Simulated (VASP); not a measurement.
Here is a VASP 6.6.1 calculation.

File INCAR:

```
SYSTEM = Li
  ALGO = Normal
  EDIFF = 1E-6
  ENCUT = 520
  GGA = PS
  ISIF = 2
  ISMEAR = 0
  LASPH = .TRUE.
  LCHARG = .FALSE.
  LREAL = .FALSE.
  LWAVE = .FALSE.
  NBANDS = 8
  NELM = 80
  PREC = Accurate
  SIGMA = 0.1
```

Contents of KPOINTS:

```
k-points
0
G
  18 18 18
  0 0 0
```

POSCAR

```
Li
1.0
   -1.7137723158      1.7137723158      1.7137723158
    1.7137723158     -1.7137723158      1.7137723158
    1.7137723158      1.7137723158     -1.7137723158
Li
1
Direct
    0.0000000000      0.0000000000      0.0000000000
```

Potentials or basis: VASP PAW PBE potentials, release 64 (Li_sv).

Run with:

```sh
$ cat potpaw_PBE.64/Li_sv/POTCAR > POTCAR
$ mpirun -np 1 vasp_std > vasp.out
```

(1) What does it give for the band gap on the k mesh?

Results:

(1) none (metal or under the smearing width).

The PBEsol single point behind this took 21 s of wall time on one MPI rank of AMD EPYC 9R45 (Zen 5). The host was shared with other jobs, which can slow a run.
